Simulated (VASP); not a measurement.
A run of VASP 6.6.1:

The input INCAR:

```
GGA = PE
PREC = Accurate
ENCUT = 520
EDIFF = 1E-7
ALGO = Normal
LREAL = False
LASPH = True
ISMEAR = 0
SIGMA = 0.03
ISYM = 0
LWAVE = False
LCHARG = False
IBRION = 0
SMASS = -2
POTIM = 1
NSW = 9
NELMIN = 4
KPAR = 2
```

File KPOINTS:

```
Automatic mesh
0
Gamma
  8 8 8
  0 0 0
```

Contents of POSCAR:

```
GaN
1.0
    0.0000000000      2.1352350000      2.1352350000
    2.1352350000      0.0000000000      2.1352350000
    2.1352350000      2.1352350000      0.0000000000
Ga N
1 1
Direct
    0.0031338510     -0.0031338510     -0.0031338510
    0.4844005500      0.5155994500      0.5155994500

    0.0033457542   0.0000000000   0.0000000000
   -0.0166542458   0.0000000000   0.0000000000
```

Potentials or basis: VASP PAW PBE potentials, release 64 (Ga, N).

Run with:

```bash
$ cat potpaw_PBE.64/Ga/POTCAR potpaw_PBE.64/N/POTCAR > POTCAR
$ mpirun -np 2 vasp_std > vasp.out
```

Hardware: 2 MPI ranks on Intel(R) Xeon(R) 6975P-C (Granite Rapids), on a shared host.

Task: Estimate the wall time of this run.

Result: Run time: 25 s on 2 MPI ranks on Intel(R) Xeon(R) 6975P-C (Granite Rapids) (shared host), peak memory 0.22 GiB a rank. Counts: scf iterations 48, k points 260, ion steps 9.
